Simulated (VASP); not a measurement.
# MoW (Fm-3m) in VASP: a series of runs

MoW is run at these levels: PBE; tasks: relaxation of cell and atoms, single point.

Program: VASP 6.6.1. These are calculated values, not measurements. Logs are shortened: lines on timing, memory, paths and dates and some standing lists are left out, and cuts for length are marked.

## (1) The cell of the first run

Symmetry: Fm-3m, No. 225, cubic system. Conventional cell: a = 5.117 Å, b = 5.117 Å, c = 5.117 Å, α = 90.00°, β = 90.00°, γ = 90.00°. Within 3.4 Å of Mo (site symmetry m-3m) lie 6 W at 2.56 Å. Within 3.4 Å of W (site symmetry m-3m) lie 6 Mo at 2.56 Å.

The cell was generated, and may not be a known phase.

## (2) Relaxation of cell and atoms, PBE

The input, INCAR:

```
  PREC = Accurate
  ENCUT = 500
  EDIFF = 1E-7
  ISMEAR = 0
  SIGMA = 0.1
  LREAL = F
  LASPH = T
  NELM = 120
  ALGO = Normal
  ISIF = 3
  LWAVE = F
  LCHARG = F
  GGA = PE
  IBRION = 2
  NSW = 90
  EDIFFG = -0.04
  GGA_COMPAT = F
  NELMIN = 4
```

The input, KPOINTS:

```
Automatic mesh
0
Gamma
  6 6 6
```

The input, POSCAR:

```
MoW
1.0
    0.0000000000      2.5584467100      2.5584467100
    2.5584467100      0.0000000000      2.5584467100
    2.5584467100      2.5584467100      0.0000000000
Mo W
1 1
Direct
    0.5000000000      0.5000000000      0.5000000000
    0.0000000000      0.0000000000      0.0000000000
```

Potentials or basis: VASP PAW PBE potentials, release 64 (Mo_sv, W_sv).

Run with:

```bash
$ cat potpaw_PBE.64/Mo_sv/POTCAR potpaw_PBE.64/W_sv/POTCAR > POTCAR
$ mpirun -np 1 vasp_std > vasp.out
```

OUTCAR:

```text
PREC = Accurate
   ENCUT = 500
   EDIFF = 1E-7
   ISMEAR = 0
   LREAL = F
   LASPH = T
   NELM = 120
   ISIF = 3
   GGA = PE
   IBRION = 2
   NSW = 90
   EDIFFG = -0.04
   NELMIN = 4

 ion  position               nearest neighbor table
   1  0.500  0.500  0.500-   2 2.56   2 2.56   2 2.56   2 2.56   2 2.56   2 2.56
   2  0.000  0.000  0.000-   1 2.56   1 2.56   1 2.56   1 2.56   1 2.56   1 2.56

  LATTYP: Found a face centered cubic cell.
 ALAT       =     5.1168934200

  Lattice vectors:

 A1 = (   0.0000000000,   2.5584467100,   2.5584467100)
 A2 = (   2.5584467100,   0.0000000000,   2.5584467100)
 A3 = (   2.5584467100,   2.5584467100,   0.0000000000)

Analysis of symmetry for initial positions (statically):
=====================================================================
 Subroutine PRICEL returns:
 Original cell was already a primitive cell.

 Routine SETGRP: Setting up the symmetry group for a
 face centered cubic supercell.

 Subroutine GETGRP returns: Found 48 space group operations
 (whereof 48 operations were pure point group operations)
 out of a pool of 48 trial point group operations.

The static configuration has the point symmetry O_h .

Analysis of symmetry for dynamics (positions and initial velocities):
=====================================================================
 Subroutine PRICEL returns:
 Original cell was already a primitive cell.

 Routine SETGRP: Setting up the symmetry group for a
 face centered cubic supercell.

 Subroutine GETGRP returns: Found 48 space group operations
 (whereof 48 operations were pure point group operations)
 out of a pool of 48 trial point group operations.

The dynamic configuration has the point symmetry O_h .

 Subroutine INISYM returns: Found 48 space group operations
 (whereof 48 operations are pure point group operations),
 and found     1 'primitive' translations

----------------------------------------------------------------------------------------

                                     Primitive cell

  volume of cell :      33.4934

  direct lattice vectors                    reciprocal lattice vectors
     0.000000000  2.558446710  2.558446710    -0.195431079  0.195431079  0.195431079
     2.558446710  0.000000000  2.558446710     0.195431079 -0.195431079  0.195431079
     2.558446710  2.558446710  0.000000000     0.195431079  0.195431079 -0.195431079

  length of vectors
     3.618190036  3.618190036  3.618190036     0.338496557  0.338496557  0.338496557

  position of ions in fractional coordinates (direct lattice)
     0.500000000  0.500000000  0.500000000
     0.000000000  0.000000000  0.000000000

  ion indices of the primitive-cell ions
   primitive index   ion index
                 1           1
                 2           2

----------------------------------------------------------------------------------------

 KPOINTS: Automatic mesh

Automatic generation of k-mesh.
 Grid dimensions read from file:
 generate k-points for:    6    6    6

 Generating k-lattice:

  Cartesian coordinates                     Fractional coordinates (reciprocal lattice)
    -0.032571846  0.032571846  0.032571846     0.166666667  0.000000000  0.000000000
     0.032571846 -0.032571846  0.032571846     0.000000000  0.166666667  0.000000000
     0.032571846  0.032571846 -0.032571846     0.000000000  0.000000000  0.166666667

  Length of vectors
     0.056416093  0.056416093  0.056416093

  Shift w.r.t. Gamma in fractional coordinates (k-lattice)
     0.000000000  0.000000000  0.000000000

 Subroutine IBZKPT returns following result:
 ===========================================

 Found     16 irreducible k-points:

 Following reciprocal coordinates:
            Coordinates               Weight
  0.000000  0.000000  0.000000      1.000000
  0.166667  0.000000  0.000000      8.000000
  0.333333  0.000000  0.000000      8.000000
  0.500000  0.000000  0.000000      4.000000
  0.166667  0.166667  0.000000      6.000000
  0.333333  0.166667  0.000000     24.000000
[... 8 lines left out ...]
 -0.333333  0.333333  0.166667     24.000000
 -0.333333  0.500000  0.166667     12.000000
   k-points           NKPTS =     16   k-points in BZ     NKDIM =     16   number of bands    NBANDS=     18
   number of dos      NEDOS =    301   number of ions     NIONS =      2
   total plane-waves  NPLWV =  21952
   dimension x,y,z NGX =    28 NGY =   28 NGZ =   28
   dimension x,y,z NGXF=    56 NGYF=   56 NGZF=   56
   ions per type =               1   1
   NGX,Y,Z   is equivalent  to a cutoff of  12.87, 12.87, 12.87 a.u.
   NGXF,Y,Z  is equivalent  to a cutoff of  25.73, 25.73, 25.73 a.u.
 SYSTEM =  unknown system
   PREC   = accura    normal or accurate (medium, high low for compatibility)
   ISTART =      0    job   : 0-new  1-cont  2-samecut
   ICHARG =      2    charge: 1-file 2-atom 10-const
   ISPIN  =      1    spin polarized calculation?
   LNONCOLLINEAR =      F non collinear calculations
   LSORBIT =      F    spin-orbit coupling
   LASPH  =      T    aspherical Exc in radial PAW
   ENCUT  =  500.0 eV  36.75 Ry    6.06 a.u.   6.60  6.60  6.60*2*pi/ulx,y,z
   NELM   =    120;   NELMIN=  4; NELMDL= -5     # of ELM steps
   EDIFF  = 0.1E-06   stopping-criterion for ELM
   LREAL  =      F    real-space projection
   EDIFFG = -.4E-01   stopping-criterion for IOM
   NSW    =     90    number of steps for IOM
   IBRION =      2    ionic relax: 0-MD 1-quasi-New 2-CG
   NFREE  =      1    steps in history (QN), initial steepest desc. (CG)
   ISIF   =      3    stress and relaxation
   ISYM   =      2    0-nonsym 1-usesym 2-fastsym
   POTIM  = 0.5000    time-step for ionic-motion
   TEBEG  =    0.0;   TEEND  =   0.0 temperature during run
   PSTRESS=    0.0 pullay stress
   NELECT =      28.0000    total number of electrons
   NUPDOWN=      -1.0000    fix difference up-down
   EMIN   =  10.00;   EMAX   =-10.00  energy-range for DOS
   EFERMI =   0.00;   METHOD = LEGACY
   ISMEAR =     0;   SIGMA  =   0.10  broadening in eV -4-tet -1-fermi 0-gaus
   EFERMI_NEDOS =   21; number of points for ismear=-14 and -15
   IALGO  =     38    algorithm
   IMIX   =      4    mixing-type and parameters
     AMIX     =   0.40;   BMIX     =  1.00
     AMIX_MAG =   1.60;   BMIX_MAG =  1.00
  volume/ion in A,a.u.               =      16.75       113.01
  Fermi-wavevector in a.u.,A,eV,Ry     =   1.542202  2.914338 32.359901  2.378386
  Thomas-Fermi vector in A             =   2.648040
   LORBIT       =      0    0 simple, 1 ext, 2 COOP (PROOUT), +10 PAW based schemes
   GGA     = PE    functional components
   LHFCALC =     F    Hartree Fock is set to
   AEXX    =    0.0000 exact exchange contribution
   IVDW    =     0    specifies the selected vdW correction
   LEPSILON=     F    determine dielectric tensor
   LRPA    =     F    only Hartree local field effects (RPA)
 conjugate gradient relaxation of ions
 non-spin polarized calculation
 Gauss-broadening in eV      SIGMA  =   0.10
  energy-cutoff  :      500.00
  volume of cell :       33.49
 maximum number of plane-waves:       869
 NGX is ok and might be reduce to    28
   NGX = 13   NGY = 13   NGZ = 13

--------------------------------------- Ionic step        1  -------------------------------------------

 number of electron      28.0000000 magnetization

 Free energy of the ion-electron system (eV)
  ---------------------------------------------------
  ext. energy  EPLUGINS =         0.00000000
  ---------------------------------------------------
  free energy    TOTEN  =       -21.11402445 eV

  energy without entropy =      -21.10222290  energy(sigma->0) =      -21.10812368

 E-fermi :  10.9959     XC(G=0): -13.0274

 val. band max:       10.9179674263   @ k =   0.5000   0.1667   0.0000
 cond. band min:      11.0066689092   @ k =   0.5000   0.3333   0.1667
 fundamental gap:      0.0887014829
 Fermi energy:        10.9958943104

 k-point     1 :       0.0000    0.0000    0.0000
  band No.  band energies     occupation
      1     -62.9840      2.00000
      2     -49.7601      2.00000
      3     -27.3286      2.00000
      4     -27.3286      2.00000
      5     -27.3286      2.00000
      6     -23.7869      2.00000
[... 10 lines left out ...]
     17      15.6310      0.00000
     18      18.3657      0.00000
[... 407 lines left out ...]
 POSITION                                       TOTAL-FORCE (eV/Angst)
 -----------------------------------------------------------------------------------
      2.63027      2.63027      2.63027         0.000000      0.000000     -0.000000
      0.00000     -0.00000      0.00000        -0.000000     -0.000000      0.000000
 -----------------------------------------------------------------------------------
    total drift:                                0.000000      0.000000      0.000000

  FREE ENERGIE OF THE ION-ELECTRON SYSTEM (eV)
  ---------------------------------------------------
  free  energy   TOTEN  =       -21.2601371488 eV

  energy  without entropy=      -21.2464507711  energy(sigma->0) =      -21.25329396

--------------------------------------- Ionic step        4  -------------------------------------------

 number of electron      27.9999999 magnetization

 Free energy of the ion-electron system (eV)
  ---------------------------------------------------
  ext. energy  EPLUGINS =         0.00000000
  ---------------------------------------------------
  free energy    TOTEN  =       -21.26094364 eV

  energy without entropy =      -21.24751078  energy(sigma->0) =      -21.25422721

 E-fermi :   9.9204     XC(G=0): -12.6035

 val. band max:        9.8610674157   @ k =   0.5000   0.1667   0.0000
 cond. band min:       9.9220109143   @ k =   0.5000   0.3333   0.1667
 fundamental gap:      0.0609434986
 Fermi energy:         9.9203768339

 k-point     1 :       0.0000    0.0000    0.0000
  band No.  band energies     occupation
      1     -64.1649      2.00000
      2     -50.9061      2.00000
      3     -28.4309      2.00000
      4     -28.4309      2.00000
      5     -28.4309      2.00000
      6     -24.9413      2.00000
[... 10 lines left out ...]
     17      14.0697      0.00000
     18      16.7060      0.00000
[... 335 lines left out ...]
 POSITION                                       TOTAL-FORCE (eV/Angst)
 -----------------------------------------------------------------------------------
      2.62559      2.62559      2.62559         0.000000      0.000000      0.000000
      0.00000      0.00000      0.00000         0.000000     -0.000000     -0.000000
 -----------------------------------------------------------------------------------
    total drift:                                0.000000      0.000000      0.000000

  FREE ENERGIE OF THE ION-ELECTRON SYSTEM (eV)
  ---------------------------------------------------
  free  energy   TOTEN  =       -21.2609436370 eV

  energy  without entropy=      -21.2475107811  energy(sigma->0) =      -21.25422721

 reached required accuracy - stopping structural energy minimisation
```

It took 40 s on 1 thread of Intel Xeon (Emerald Rapids), shared host; peak memory 0.17 GiB.

What came out:

- Free energy: -21.2609 eV
- Relaxed volume: 18.10 Å³/atom
- Relaxed cell: a = 3.713 Å, b = 3.713 Å, c = 3.713 Å, α = 60.00°, β = 60.00°, γ = 60.00°
- Space group after relaxing (to 0.1 Å): Fm-3m (No. 225)
- Energy gained by relaxing: 73.5 meV/atom
- Ionic steps: 4
- Pressure after relaxing: -0.1 GPa
- Band gap on the k mesh: zero (bands 14 and 15 overlap by 1.50 eV)

Step by step:
| step | energy change (eV) | largest force (eV/Å) | pressure (GPa) | volume (Å³) |
| --- | --- | --- | --- | --- |
| 1 | 0.0000 | 0.0000 | 18.78 | 33.49 |
| 2 | 0.6112 | 0.0000 | -26.41 | 43.94 |
| 3 | -0.1461 | 0.0000 | -1.20 | 36.39 |
| 4 | -0.1469 | 0.0000 | -0.13 | 36.20 |

Final structure:
```
CELL_PARAMETERS angstrom
0.00000 2.62559 2.62559
2.62559 0.00000 2.62559
2.62559 2.62559 0.00000
ATOMIC_POSITIONS crystal
Mo 0.50000 0.50000 0.50000
W 0.00000 0.00000 0.00000
```

Levels at points of the mesh, in eV from the Fermi level:
```csv
k point,band 11,band 12,band 13,band 14,band 15,band 16,band 17,band 18
"(0.00, 0.00, 0.00)",-4.23,-3.78,-3.78,-3.78,4.15,4.15,4.15,6.79
"(0.50, 0.00, 0.00)",-1.24,-1.24,-1.02,-1.02,0.38,0.38,0.78,0.78
"(0.50, 0.50, 0.00)",-3.31,-2.48,-0.37,0.68,0.68,1.51,1.51,4.49
```

Caveat: spin-orbit coupling is left out, which moves the levels of the heavy elements.

## (3) Single point, PBE

The input, INCAR:

```
SYSTEM = MoW
PREC = Accurate
ENCUT = 500
EDIFF = 1E-6
ISMEAR = 0
SIGMA = 0.1
LREAL = .FALSE.
LASPH = .TRUE.
NELM = 120
ALGO = Normal
ISIF = 2
LWAVE = .FALSE.
LCHARG = .FALSE.
GGA = PE
NBANDS = 21
GGA_COMPAT = .FALSE.
```

The input, KPOINTS:

```
Automatic mesh
0
G
  6 6 6
  0 0 0
```

POSCAR is that of step 2.

Potentials or basis: VASP PAW PBE potentials, release 64 (Mo_sv, W_sv).

Run with:

```bash
$ cat potpaw_PBE.64/Mo_sv/POTCAR potpaw_PBE.64/W_sv/POTCAR > POTCAR
$ mpirun -np 1 vasp_std > vasp.out
```

It took 19 s on 1 thread of Intel Xeon 8481C, shared host; peak memory 0.16 GiB.

The run converged. Its results:

| Property | Result |
| --- | --- |
| Free energy | -21.1140 eV |
| Pressure | 18.8 GPa |
| Band gap on the k mesh | zero (bands 14 and 15 overlap by 1.67 eV) |

Levels at points of the mesh, in eV from the Fermi level:
```
           k point  band 11  band 12  band 13  band 14  band 15  band 16  band 17  band 18
(0.00, 0.00, 0.00)    -4.64    -4.22    -4.22    -4.22     4.64     4.64     4.64     7.37
(0.50, 0.00, 0.00)    -1.32    -1.32    -1.09    -1.09     0.41     0.41     0.85     0.85
(0.50, 0.50, 0.00)    -3.63    -2.61    -0.31     0.72     0.72     1.66     1.66     5.02
```

Caveat: the cell stands under pressure; spin-orbit coupling is left out, which moves the levels of the heavy elements.

## (4) Single point, PBE

This run uses another cell than the first one, of 18.03 Å³/atom.

The input, INCAR:

```
SYSTEM = MoW
ALGO = Normal
EDIFF = 1E-6
ENCUT = 500
GGA = PE
GGA_COMPAT = .False.
ISIF = 2
ISMEAR = 0
LASPH = .True.
LCHARG = .False.
LREAL = .False.
LWAVE = .False.
NBANDS = 21
NELM = 120
PREC = Accurate
SIGMA = 0.1
```

The input, KPOINTS:

```
k-points
0
Gamma
  6 6 6
  0 0 0
```

The input, POSCAR:

```
MoW
1.0
    0.0000000000      2.6220866118      2.6220866118
    2.6220866118      0.0000000000      2.6220866118
    2.6220866118      2.6220866118      0.0000000000
Mo W
1 1
Direct
    0.5000000000      0.5000000000      0.5000000000
    0.0000000000      0.0000000000      0.0000000000
```

Run with:

```bash
$ cat potpaw_PBE.64/Mo_sv/POTCAR potpaw_PBE.64/W_sv/POTCAR > POTCAR
$ mpirun -np 1 vasp_std > vasp.out
```

Run time: 11 s. Hardware: 1 thread of Intel Xeon 8481C, shared host; peak memory 0.16 GiB.

The run converged. Its results:

- Free energy: -21.2619 eV
- Pressure: 0.7 GPa
- Band gap on the k mesh: zero (bands 14 and 15 overlap by 1.51 eV)

Levels at points of the mesh, in eV from the Fermi level:
```
           k point  band 11  band 12  band 13  band 14  band 15  band 16  band 17  band 18
(0.00, 0.00, 0.00)    -4.25    -3.80    -3.80    -3.80     4.17     4.17     4.17     6.83
(0.50, 0.00, 0.00)    -1.24    -1.24    -1.03    -1.03     0.38     0.38     0.79     0.79
(0.50, 0.50, 0.00)    -3.33    -2.49    -0.36     0.68     0.68     1.52     1.52     4.51
```

Caveat: spin-orbit coupling is left out, which moves the levels of the heavy elements.

## (5) The runs side by side

```csv
task,cell,gap on the mesh (eV),pressure (GPa)
relaxation of cell and atoms,"relaxed from a = 3.618 Å, angles 60.0°, 2 atoms",none,-0.1
single point,"a = 3.618 Å, angles 60.0°, 2 atoms",none,18.8
single point,"a = 3.708 Å, angles 60.0°, 2 atoms",none,0.7
```

Alike in all rows: level PBE; potentials or basis VASP PAW PBE potentials, release 64 (Mo_sv, W_sv); no spin polarisation; k mesh 6 × 6 × 6; cutoff (eV) 500; smearing gaussian 0.1 eV.

Caveats: spin-orbit coupling is left out, which moves the levels of the heavy elements; the cell stands under pressure (at least some runs).

Absolute energies hang on the potentials; compare differences alone.

The gap in the log of VASP goes by the Fermi energy; the results here count the filled bands.